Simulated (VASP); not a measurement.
Wanted: the native input for a VASP 6.6.1 run.

- Task: relaxation of shape and atoms at fixed volume
- Functional: PBEsol
- Potentials or basis: VASP PAW PBE potentials, release 64 (Ti_sv, Sn_d)
- Cutoff: 500 eV
- k mesh: 6 × 6 × 8
- Occupations: gaussian, width 0.1 eV
- Spin: no spin polarisation
- Dipole correction: no
- Further INCAR settings: ALGO = Normal; EDIFF = 1e-07; IBRION = 2; EDIFFG = -0.01; NSW = 50; ISIF = 4

The structure of Ti3Sn lies in POSCAR:

```
Ti3Sn
1.0
    5.6533996910      0.0000000000      0.0000000000
   -2.8266998455      4.8959877501      0.0000000000
    0.0000000000      0.0000000000      4.5632918258
Ti Sn
6 2
Direct
    0.1644362967      0.3288725934      0.7500000000
    0.6711274066      0.8355637033      0.7500000000
    0.1644362967      0.8355637033      0.7500000000
    0.8355637033      0.6711274066      0.2500000000
    0.3288725934      0.1644362967      0.2500000000
    0.8355637033      0.1644362967      0.2500000000
    0.6666666667      0.3333333333      0.7500000000
    0.3333333333      0.6666666667      0.2500000000
```

One way to write it, as run:

INCAR

```
  PREC = Accurate
  ENCUT = 500
  EDIFF = 1E-7
  ISMEAR = 0
  SIGMA = 0.1
  LREAL = False
  LASPH = True
  NELM = 120
  ALGO = Normal
  ISIF = 4
  LWAVE = False
  LCHARG = False
  GGA = PS
  IBRION = 2
  NSW = 50
  EDIFFG = -0.01
  GGA_COMPAT = False
  NELMIN = 4
```

KPOINTS

```
Automatic mesh
0
Gamma
  6 6 8
```

Potentials or basis: VASP PAW PBE potentials, release 64 (Ti_sv, Sn_d).

Run with:

```console
$ cat potpaw_PBE.64/Ti_sv/POTCAR potpaw_PBE.64/Sn_d/POTCAR > POTCAR
$ mpirun -np 1 vasp_std > vasp.out
```

Results of the run:

```
Energy gained by relaxing    : 0.0 meV/atom
Ionic steps                  : 2
Pressure after relaxing      : 14.3 GPa
Largest force after relaxing : 0.006 eV/Å
Band gap on the k mesh       : zero (bands 50 and 51 overlap by 0.50 eV)
```

Caveat: the PAW data sets were made with another functional, which shifts forces and pressure a little; spin-orbit coupling is left out, which moves the levels of the heavy elements.

Wall time 11 min on 1 thread of Oxide Virtual Turin-like Processor (shared host), peak memory 0.33 GiB.
